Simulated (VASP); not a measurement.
Set up this calculation in VASP 6.6.1, as the native input.

- Task: single point
- Functional: r2SCAN
- Dispersion: D3(BJ)
- Potentials or basis: VASP PAW PBE potentials, release 64 (Li_sv, Pb_d)
- Cutoff: 520 eV
- k mesh: 8 × 8 × 8
- Occupations: methfessel-paxton, width 0.15 eV
- Spin: no spin polarisation
- Dipole correction: no
- Further INCAR settings: ALGO = Normal; EDIFF = 1e-06; NBANDS = 16

Crystal: LiPb.

```xyz
2
Lattice="2.5543 1.4747 2.1130 -2.5543 1.4747 2.1130 0.0000 -2.9495 2.1130" Properties=species:S:1:pos:R:3 pbc="T T T"
Li    0.0000    0.0000    3.1695
Pb    0.0000    0.0000    0.0000
```

One way to write it, as run:

POSCAR

```
LiPb
1.0
    2.5543409194      1.4747495237      2.1129956772
   -2.5543409194      1.4747495237      2.1129956772
    0.0000000000     -2.9494990475      2.1129956772
Li Pb
1 1
Direct
    0.5000000000      0.5000000000      0.5000000000
    0.0000000000      0.0000000000      0.0000000000
```

INCAR.step1

```
PREC     = Accurate       # precision mode
ENCUT    = 520            # plane-wave cutoff, eV
ISMEAR   = 1              # smearing method
SIGMA    = 0.15           # smearing width, eV
LREAL    = False          # projectors in reciprocal space
LASPH    = True           # aspherical terms in the spheres
NELM     = 80             # most SCF steps
NBANDS   = 16             # bands
GGA      = PE             # functional
ALGO     = Normal         # electronic algorithm
EDIFF    = 1E-4           # SCF threshold, eV
LWAVE    = True           # write WAVECAR
LCHARG   = False          # write CHGCAR
```

INCAR.step2

```
PREC     = Accurate       # precision mode
ENCUT    = 520            # plane-wave cutoff, eV
EDIFF    = 1E-6           # SCF threshold, eV
ISMEAR   = 1              # smearing method
SIGMA    = 0.15           # smearing width, eV
LREAL    = False          # projectors in reciprocal space
LASPH    = True           # aspherical terms in the spheres
NELM     = 80             # most SCF steps
ALGO     = Normal         # electronic algorithm
ISIF     = 2              # what is computed and relaxed
LWAVE    = False          # write WAVECAR
LCHARG   = False          # write CHGCAR
METAGGA  = R2SCAN         # meta-GGA
LMIXTAU  = True         
IVDW     = 12             # dispersion correction
VDW_S6   = 1.0          
VDW_S8   = 0.78981345   
VDW_A1   = 0.49484001   
VDW_A2   = 5.73083694   
NBANDS   = 16             # bands
ISTART   = 1
```

KPOINTS

```
Automatic mesh
0
Gamma
  8 8 8
```

Potentials or basis: VASP PAW PBE potentials, release 64 (Li_sv, Pb_d).

Run with:

```bash
$ cat potpaw_PBE.64/Li_sv/POTCAR potpaw_PBE.64/Pb_d/POTCAR > POTCAR
$ cp INCAR.step1 INCAR
$ mpirun -np 1 vasp_std > vasp.out
$ cp INCAR.step2 INCAR
$ mpirun -np 1 vasp_std > vasp.out
```

Results of the run:

* Dispersion energy per atom: -0.140 eV

Caveat: three body term missing.

Run time: 110 s on 1 thread of AMD EPYC 9R45 96-Core Processor (Zen 5) (shared host), peak memory 0.17 GiB.
